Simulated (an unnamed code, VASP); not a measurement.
# AgBr in two plane-wave programs

Aim: how closely do two programs agree when they are given the same cell, functional and k mesh? The cell is a member of a volume series, scaled by 1.02 from a relaxed one, so a pressure remains.

Calculated with the unnamed code; plane waves, with VASP 6.6.1 beside it; single point at PBEsol.

**1. The starting structure**

Symmetry: Fm-3m, No. 225, cubic system. The conventional cell has a = 5.704 Å, b = 5.704 Å, c = 5.704 Å, α = 90.00°, β = 90.00°, γ = 90.00°. Nearest to Ag lie 6 Br at 2.85 Å. Nearest to Br lie 6 Ag at 2.85 Å. Farther neighbours and most contacts between anions are not listed.

Coordinates:

```xyz
2
Lattice="0.0000 2.8518 2.8518 2.8518 0.0000 2.8518 2.8518 2.8518 0.0000" Properties=species:S:1:pos:R:3 pbc="T T T"
Ag    0.0000    0.0000    0.0000
Br    2.8518    2.8518    2.8518
```

**2. VASP: single point, PBEsol**

A single point gives forces, pressure and levels at one fixed geometry, so differences don't come from the geometry; what else differs is listed under the comparison.

Lines of VASP's logs that name or quote its potential files are left out.

The input asks for a relaxation, which ended at its first step since no free force or stress exceeded the threshold; so it serves as a single point.

File INCAR:

```
SYSTEM = AgBr
PREC = Accurate
ENCUT = 400
EDIFF = 1E-08
NELM = 100
ISMEAR = 0
SIGMA = 0.05
LREAL = .FALSE.
ALGO = Normal
GGA = PS
NBANDS = 15
LASPH = .TRUE.
LORBIT = 11
LWAVE = .FALSE.
LCHARG = .FALSE.
KPAR = 12
IBRION = 2
NSW = 30
ISIF = 4
EDIFFG = -0.002
```

File POSCAR:

```
AgBr
1.0
    0.0000000000      2.8518045418      2.8518045418
    2.8518045418      0.0000000000      2.8518045418
    2.8518045418      2.8518045418      0.0000000000
Ag Br
1 1
Direct
    0.0000000000      0.0000000000      0.0000000000
    0.5000000000      0.5000000000      0.5000000000
```

File KPOINTS:

```
Automatic mesh
0
Gamma
10 10 10
0 0 0
```

PAW data sets: Ag and Br (PBE family, release 64).

Launch:

```
> mpirun -np 12 vasp_std
```

Numbers of over 12 decimals in the logs are rounded to 6 here.

Output:

```text
[banner, memory and clock lines left out]
running   12 mpi-ranks, on    1 nodes
 distrk:  each k-point on    1 cores,   12 groups
 distr:  one band on    1 cores,    1 groups

 POSCAR found type information on POSCAR AgBr
 POSCAR found :  2 types and       2 ions
|                                                                             |
|           W    W    AA    RRRRR   N    N  II  N    N   GGGG   !!!           |
|           W    W   A  A   R    R  NN   N  II  NN   N  G    G  !!!           |
|           W    W  A    A  R    R  N N  N  II  N N  N  G       !!!           |
|           W WW W  AAAAAA  RRRRR   N  N N  II  N  N N  G  GGG   !            |
|           WW  WW  A    A  R   R   N   NN  II  N   NN  G    G                |
|           W    W  A    A  R    R  N    N  II  N    N   GGGG   !!!           |
|                                                                             |
|     For optimal performance we recommend to set                             |
|       NCORE = 2 up to number-of-cores-per-socket                            |
|     NCORE specifies how many cores store one orbital (NPAR=cpu/NCORE).      |
|     This setting can greatly improve the performance of VASP for DFT.       |
|     The default, NCORE=1 might be grossly inefficient on modern             |
|     multi-core architectures or massively parallel machines. Do your        |
|     Unfortunately you need to use the default for GW and RPA                |
|     calculations (for HF NCORE is supported but not extensively tested      |
|     yet).                                                                   |
|                                                                             |

|                                                                             |
|               ----> ADVICE to this user running VASP <----                  |
|                                                                             |
|     You enforced a specific xc type in the INCAR file but a different       |
|     [... a line on the potential file left out ...]
|     I HOPE YOU KNOW WHAT YOU ARE DOING!                                     |
|                                                                             |

 LDA part: xc-table for (Slater+PW92), standard interpolation
 POSCAR, INCAR and KPOINTS ok, starting setup
 FFT: planning ... GRIDC
 FFT: planning ... GRID_SOFT
 FFT: planning ... GRID
 WAVECAR not read
 entering main loop
       N       E                     dE             d eps       ncg     rms          rms(c)
DAV:   1     0.785919355515E+02    0.78592E+02   -0.73947E+03  1514   0.861E+02
DAV:   2    -0.331389307940E+01   -0.81906E+02   -0.77138E+02  1718   0.197E+02
DAV:   3    -0.581352901980E+01   -0.24996E+01   -0.24946E+01  1669   0.363E+01
DAV:   4    -0.582519392486E+01   -0.11665E-01   -0.11664E-01  1809   0.272E+00
DAV:   5    -0.582530129673E+01   -0.10737E-03   -0.10737E-03  1711   0.252E-01    0.668E+00
DAV:   6    -0.569979136626E+01    0.12551E+00   -0.28395E-01  1641   0.754E+00    0.432E+00
DAV:   7    -0.569686458685E+01    0.29268E-02   -0.50406E-02  1571   0.154E+00    0.180E+00
DAV:   8    -0.569611349769E+01    0.75109E-03   -0.31888E-03  1725   0.600E-01    0.269E-01
DAV:   9    -0.569606305858E+01    0.50439E-04   -0.38224E-04  1802   0.244E-01    0.398E-02
DAV:  10    -0.569606880068E+01   -0.57421E-05   -0.20835E-05  1711   0.639E-02    0.183E-02
DAV:  11    -0.569607194200E+01   -0.31413E-05   -0.62830E-06  1704   0.205E-02    0.608E-03
DAV:  12    -0.569607161734E+01    0.32466E-06   -0.58985E-07  1711   0.759E-03    0.225E-03
DAV:  13    -0.569607161478E+01    0.25609E-08   -0.19866E-07  1788   0.305E-03    0.654E-04
DAV:  14    -0.569607160938E+01    0.54017E-08   -0.29324E-09  1048   0.378E-04
   1 F= -.56960716E+01 E0= -.56960716E+01  d E =-.569607E+01
 curvature:   0.00 expect dE= 0.000E+00 dE for cont linesearch  0.000E+00
 trial: gam= 0.00000 g(F)=  0.128E-59 g(S)=  0.196E-33 ort = 0.000E+00 (trialstep = 0.100E+01)
 search vector abs. value=  0.100E-09
 reached required accuracy - stopping structural energy minimisation
```

OUTCAR, selected parts (step 2):

```text
ion  position               nearest neighbor table
   1  0.000  0.000  0.000-   2 2.85   2 2.85   2 2.85   2 2.85   2 2.85   2 2.85
   2  0.500  0.500  0.500-   1 2.85   1 2.85   1 2.85   1 2.85   1 2.85   1 2.85

  LATTYP: Found a face centered cubic cell.
 ALAT       =     5.7036090836

 Subroutine GETGRP returns: Found 48 space group operations
 (whereof 48 operations were pure point group operations)

The static configuration has the point symmetry O_h .

 Found     47 irreducible k-points:

   k-points           NKPTS =     47   k-points in BZ     NKDIM =     47   number of bands    NBANDS=     15

   dimension x,y,z NGX =    28 NGY =   28 NGZ =   28
   dimension x,y,z NGXF=    56 NGYF=   56 NGZF=   56

   ENCUT  =  400.0 eV  29.40 Ry    5.42 a.u.   6.58  6.58  6.58*2*pi/ulx,y,z

   NELECT =      18.0000    total number of electrons

 k-points in reciprocal lattice and weights: Automatic mesh
   0.00000000  0.00000000  0.00000000       0.001
   0.10000000  0.00000000  0.00000000       0.008
   0.20000000  0.00000000  0.00000000       0.008
   0.30000000  0.00000000  0.00000000       0.008
   0.40000000  0.00000000  0.00000000       0.008
   0.50000000  0.00000000  0.00000000       0.004
   0.10000000  0.10000000  0.00000000       0.006
   0.20000000  0.10000000  0.00000000       0.024
   0.30000000  0.10000000  0.00000000       0.024
[...]
-0.30000000  0.40000000  0.20000000       0.024
  -0.30000000  0.50000000  0.20000000       0.012

 average (electrostatic) potential at core
       1 -73.5115       2 -61.8893

 E-fermi :   4.0063

 k-point     1 :       0.0000    0.0000    0.0000
  band No.  band energies     occupation
    ...
      5       0.8307      2.00000
      6       0.8307      2.00000
      7       1.7194      2.00000
      8       1.7194      2.00000
      9       1.7194      2.00000
     10       4.2378      0.00000
     11      13.5441      0.00000
     12      13.5441      0.00000
     13      13.5441      0.00000
     14      14.5835      0.00000
    ...

 k-point     2 :       0.1000    0.0000    0.0000
  band No.  band energies     occupation
    ...
      5       0.8606      2.00000
      6       0.8606      2.00000
      7       1.4187      2.00000
      8       2.0669      2.00000
      9       2.0669      2.00000
     10       4.8567      0.00000
     11      12.4895      0.00000
     12      13.3511      0.00000
     13      13.3511      0.00000
     14      14.7016      0.00000
    ...

 k-point     3 :       0.2000    0.0000    0.0000
  band No.  band energies     occupation
    ...
      5       0.9408      2.00000
      6       0.9408      2.00000
      7       1.3058      2.00000
      8       2.6476      2.00000
      9       2.6476      2.00000
     10       5.9799      0.00000
     11      11.2366      0.00000
     12      12.3954      0.00000
     13      12.3954      0.00000
     14      14.7313      0.00000
    ...

  Total       -0.2888692     -0.2888692     -0.2888692      0.0000000      0.0000000     -0.0000000
  in kB       -9.9775183     -9.9775183     -9.9775183      0.0000000      0.0000000     -0.0000000
  external PRESSURE =      -9.9775183 kB  Pullay stress =       0.0000000 kB

  energy-cutoff  :      400.00
  volume of cell :       46.39
      direct lattice vectors                 reciprocal lattice vectors
     0.000000000  2.851804542  2.851804542    -0.175327584  0.175327584  0.175327584
     2.851804542  0.000000000  2.851804542     0.175327584 -0.175327584  0.175327584
     2.851804542  2.851804542  0.000000000     0.175327584  0.175327584 -0.175327584

 POSITION                                       TOTAL-FORCE (eV/Angst)
 -----------------------------------------------------------------------------------
      0.00000      0.00000      0.00000         0.000000      0.000000      0.000000
      2.85180      2.85180      2.85180        -0.000000     -0.000000     -0.000000
 -----------------------------------------------------------------------------------
    total drift:                                0.000000      0.000000      0.000000

  FREE ENERGIE OF THE ION-ELECTRON SYSTEM (eV)
  ---------------------------------------------------
  free  energy   TOTEN  =        -5.6960716094 eV

  energy  without entropy=       -5.6960716094  energy(sigma->0) =       -5.69607161

 reached required accuracy - stopping structural energy minimisation

 total charge
# of ion       s       p       d       tot
------------------------------------------
    1        0.235   0.163   9.338   9.737
    2        1.609   3.168   0.030   4.808
--------------------------------------------------
tot          1.845   3.331   9.368  14.544

[... 3 further parts left out ...]
```

CONTCAR:

```
AgBr
   1.00000000000000
     0.0000000000000000    2.8518045418000000    2.8518045418000000
     2.8518045418000000    0.0000000000000000    2.8518045418000000
     2.8518045418000000    2.8518045418000000    0.0000000000000000
  Ag              Br
     1     1
Direct
     0.0000000000000000    0.0000000000000000    0.0000000000000000
     0.5000000000000000    0.5000000000000000    0.5000000000000000
```

**3. The unnamed code: single point, PBEsol**

The unnamed code runs on its default PAW (the set named soft_2) files.

The same cell, functional, mesh and smearing now go to the unnamed code, which takes its cutoff from its data sets.

File input.yaml:

```yaml
crystal:
  lattice:
    - [0.0, 2.85180454, 2.85180454]
    - [2.85180454, 0.0, 2.85180454]
    - [2.85180454, 2.85180454, 0.0]
  atoms:
    - { symbol: Ag, position: [0.0, 0.0, 0.0] }
    - { symbol: Br, position: [0.5, 0.5, 0.5] }
hamiltonian:
  xc: pbesol
  pseudopotentials: { kind: paw }
kpoints:
  mp_grid: { grid: [10, 10, 10] }
scf:
  occupations: { method: gaussian, width: 0.05 }
  n_extra_bands: 4
output:
  forces: true
  stress: true
  eigenvalues: true
```

Launch:

```
> dft run input.yaml --threads 2 --pin off --max-ram 4608MiB --backend cpu --events-out ev --progress --plain --runs-dir out
```

Output:

```text
scf.n_extra_bands = 4 over 13 filled bands (N_el = 26.0): the run solves 17 bands
Engine: dft, aarch64-unknown-linux-gnu
Pseudopotentials: kind: paw
Pseudopotential: Ag, paw, valence charge 19, recommended cutoff 420 eV (normal), Ag.paw
Pseudopotential: Br, paw, valence charge 7, recommended cutoff 420 eV (normal), Br.paw
Functional definition: PBEsol
  exchange = pbesol_x
  correlation = pbesol_c
Crystal: 2 atoms, lattice volume = 46.386 Å³
Basis set: ecut = 420 eV, 893 PW (Γ), exchange–correlation on 54×54×54 points (8 copies of the dense FFT grid, shifted against one another)
Bands: 17, of which v1, the nominal top of the filled ones, is band 13 counted from 1 (12 counted from 0)
Symmetry: 48 space group operations
Space group: Fm-3m (ITA 225), of the structure as read, at distance tolerance 3.6e-5 Å
k-points: 47 of 1000
Non-local potential: Ag, projectors of the file, l = 0: 3, l = 1: 2, l = 2: 2, l = 3: 1
Non-local potential: Br, projectors of the file, l = 0: 2, l = 1: 2, l = 2: 2
PAW form: soft (Blöchl's): semilocal exchange-correlation on the pseudo side does not see the compensation charge
PAW frozen core: Ag, regenerated for the run's functional, and the local potential with it (the file was generated under x = pbe(κ = 0.804, μ = 0.219515), c = pbe(β = 0.066725))
PAW frozen core: Br, regenerated for the run's functional, and the local potential with it (the file was generated under x = pbe(κ = 0.804, μ = 0.219515), c = pbe(β = 0.066725))
PAW one-centre angular grid: Ag, 590 points (default); XC on 64 Gauss nodes
PAW one-centre angular grid: Br, 110 points (default); XC on 64 Gauss nodes
Initial density: superposition of atomic densities (neutral atoms: chi_scale 0, normalization atom), corrected by the library's trained network
Initial wavefunctions: pseudopotential atomic-orbital guess
Functional: x = pbesol(κ = 0.804, μ = 0.123457), c = pbesol(β = 0.046)
SCF iter   1: F=—  HF=-10259.253037 eV  |F-HF|=—  |Δ(HF+E_count)|=         —  Δρ=5.98e-3  dr2=1.66e-2  ethr=1.77e-3  ⟨swp⟩=5.2  Hψ=3859  notcnv=0
preconditioner: auto → none  [insulator: Δε(μ)=0.430 eV  Ē_g=10.537 eV  σ=0.050 eV  W_gap=1.00  n_scr=14 (ndim 8)  ℏωp=23.1 eV  f_vac=0.019  D(μ)=0.00/eV (n_scr^D=0)  ε∞_Penn≈5.8]
SCF iter   2: F=—  HF=-10259.250014 eV  |F-HF|=—  |Δ(HF+E_count)|=   3.02e-3  Δρ=2.38e-3  dr2=1.83e-3  ethr=6.39e-5  ⟨swp⟩=2.8  Hψ=1905  notcnv=0
SCF iter   3: F=—  HF=-10259.249559 eV  |F-HF|=—  |Δ(HF+E_count)|=   4.55e-4  Δρ=8.28e-4  dr2=2.27e-4  ethr=7.02e-6  ⟨swp⟩=2.3  Hψ=1339  notcnv=0
SCF iter   4: F=—  HF=-10259.249524 eV  |F-HF|=—  |Δ(HF+E_count)|=   3.54e-5  Δρ=3.34e-4  dr2=2.68e-5  ethr=8.73e-7  ⟨swp⟩=2.3  Hψ=1088  notcnv=0
SCF iter   5: F=—  HF=-10259.249542 eV  |F-HF|=—  |Δ(HF+E_count)|=   1.85e-5  Δρ=3.78e-5  dr2=3.35e-7  ethr=1.03e-7  ⟨swp⟩=1.8  Hψ=1013  notcnv=0
SCF iter   6: F=-10259.249542 eV  HF=-10259.249542 eV  |F-HF|=1.37e-9  |Δ(HF+E_count)|=   1.41e-7  Δρ=3.28e-6  dr2=4.56e-9  ethr=3.85e-10  ⟨swp⟩=6.0  Hψ=3792  notcnv=0
SCF 1 converged in 6 iterations: F = -10259.249542 eV  dr2 = 4.56e-9
  greatest PAW one-centre occupation: 1.001 electrons in one spin orbital (limit 2), on the Ag atom at site 0 (counted from 0), in its partial waves of l = 0
SCF converged after 6 iterations
Free energy (F): -10259.249542 eV
Harris-Foulkes:  -10259.249542 eV  (|F-HF|=1.37e-9)
Internal energy: -10259.249542 eV  (E = F + TS)
E sigma→0 (E₀):  -10259.249542 eV
Fermi energy:    8.664817 eV
--- Per-component energies (eV) ---
  E_band       = -358.624748
  E_kinetic    = 661.186246
  E_local      = -3296.537842  (includes V_loc(G=0)·N_el)
  E_nonlocal   = 156.723325
  E_hartree    = 1441.755390
  E_xc         = -443.102165
  E_vxc        = -335.489411  (∫ρ·V_xc dr)
  E_paw        = -6040.865239  (= ΣΔE_a)
  E_vpaw       = -428.022640  (= ΣTr[D̂ρ^β])
  E_aug_tail   = 0.000300  (compensation charges beyond the density's cutoff)
  E_ewald      = -2738.824567
  E_core_change = 0.415009  (= ΣΔE_core)
  E_smearing   = -0.000000  (= −TS)
  E_closure    = 0.000000  (closes the sum)
  Σ components = -10259.249542   (vs F -10259.249542, Δ=0.00e0)
--- Forces (eV/Å), atoms counted from 1 ---
  atom   1  Ag    -0.00000000     0.00000000    -0.00000000
  atom   2  Br     0.00000000    -0.00000000    -0.00000000
  max |Σ_I F_I| component: 6.57e-31 eV/Å
--- Stress (GPa, compression-positive) ---
       -0.780726      -0.000000      -0.000000
       -0.000000      -0.780726       0.000000
        0.000000       0.000000      -0.780726
  P = ⅓ Tr σ = -0.7807 GPa (-7.807 kbar)
--- Band table (eV; the first three rows and the last of 47) ---
  k-point 0: bands = [... 9 lower, 5.5050, 6.3898, 6.3898, 6.3898, 8.9096, 18.2264, 18.2264, 18.2264]
  k-point 1: bands = [... 9 lower, 5.5349, 6.0906, 6.7379, 6.7379, 9.5281, 17.1667, 18.0326, 18.0326]
  k-point 2: bands = [... 9 lower, 5.6149, 5.9792, 7.3187, 7.3187, 10.6511, 15.9120, 17.0757, 17.0757]
  k-point 46: bands = [... 9 lower, 5.9584, 5.9916, 6.0395, 6.7525, 11.7817, 15.6494, 15.8757, 16.2995]
```

It took 2 s on 2 threads of Arm Neoverse N1, shared host; peak memory 0.3 GiB; 3.6 s of CPU time.

Reading the cycles: dr2 is the Hartree energy of the density residual (eV), the measure of convergence; HF is the Harris–Foulkes estimate of the energy, which meets the free energy F at convergence.

The run ends at a pressure of -0.78 GPa.

**4. Side by side**

Known differences besides the PAW data sets themselves: the data sets hold 26 valence electrons in the unnamed code (default PAW (the set named soft_2) files) and 18 in VASP; the cutoff is 420 eV in the unnamed code and 400 eV in VASP; the unnamed code makes its cores anew for this functional, VASP keeps those of its PBE data sets. Total energies have different zeros and are not compared.

Compared:

| quantity | unnamed code | VASP | difference |
| --- | --- | --- | --- |
| pressure (GPa) | -0.78 | -1.00 | +0.22 |
| gap on the k mesh (eV) | 0.500 | 0.499 | +0.001 |

**5. The unnamed code: single point, PBEsol**

A single point gives forces, pressure and levels at one fixed geometry, so differences don't come from the geometry; what else differs is listed under the comparison. The cell compared in this pair holds 47.30 Å³, against 46.39 Å³ for the pair before.

The cell is a member of a volume series, scaled by 1.04 from a relaxed one, so a pressure remains.

input.yaml, the sections that differ from step 3:

```yaml
crystal:
  lattice:
    - [0.0, 2.87032327, 2.87032327]
    - [2.87032327, 0.0, 2.87032327]
    - [2.87032327, 2.87032327, 0.0]
  atoms:
    - { symbol: Ag, position: [0.0, 0.0, 0.0] }
    - { symbol: Br, position: [0.5, 0.5, 0.5] }
output:
  forces: true
  stress: true
  eigenvalues: true
  write_density: true
  write_potential: true
  elf: true
  volumetric_format: npy
# hamiltonian, kpoints, scf: as in step 3
```

Output:

```text
[...]
Crystal: 2 atoms, lattice volume = 47.296 Å³
Basis set: ecut = 420 eV, 941 PW (Γ), exchange–correlation on 60×60×60 points (8 copies of the dense FFT grid, shifted against one another)
Bands: 17, of which v1, the nominal top of the filled ones, is band 13 counted from 1 (12 counted from 0)
Symmetry: 48 space group operations
[...]
k-points: 47 of 1000
[...]
--- Band table (eV; the first three rows and the last of 47) ---
  k-point 0: bands = [... 9 lower, 5.2609, 6.1297, 6.1297, 6.1297, 8.5822, 17.9000, 17.9000, 17.9000]
  k-point 1: bands = [... 9 lower, 5.2894, 5.8314, 6.4654, 6.4654, 9.1910, 16.8517, 17.7002, 17.7002]
  k-point 2: bands = [... 9 lower, 5.3657, 5.7184, 7.0269, 7.0269, 10.2997, 15.5933, 16.7435, 16.7435]
  k-point 46: bands = [... 9 lower, 5.6863, 5.7332, 5.7753, 6.4799, 11.4377, 15.3302, 15.5253, 15.9484]
[key lines of the parts left out:]
SCF converged after 6 iterations
Free energy (F): -10259.242545 eV
Fermi energy:    8.335658 eV
P = ⅓ Tr σ = -1.6657 GPa (-16.657 kbar)
```

The job ended after 2.7 s (2 threads; peak memory 0.3 GiB; 4.8 s of CPU time).

The run ends at a pressure of -1.67 GPa.

(Part 1 of 2 ends here.)

[Lines on the potential files, build, host, timing and source positions are cut from VASP's logs without a mark.]

[Logs are printed without paths, hosts, clocks, repeated set-up lines and the standing remarks that a program may print on its own settings, such as how far it seeks lower states.]

[Hosts, paths, dates, database ids (printed as entryN), source tags and the programs' standing remarks are cut or masked in the printed files.]
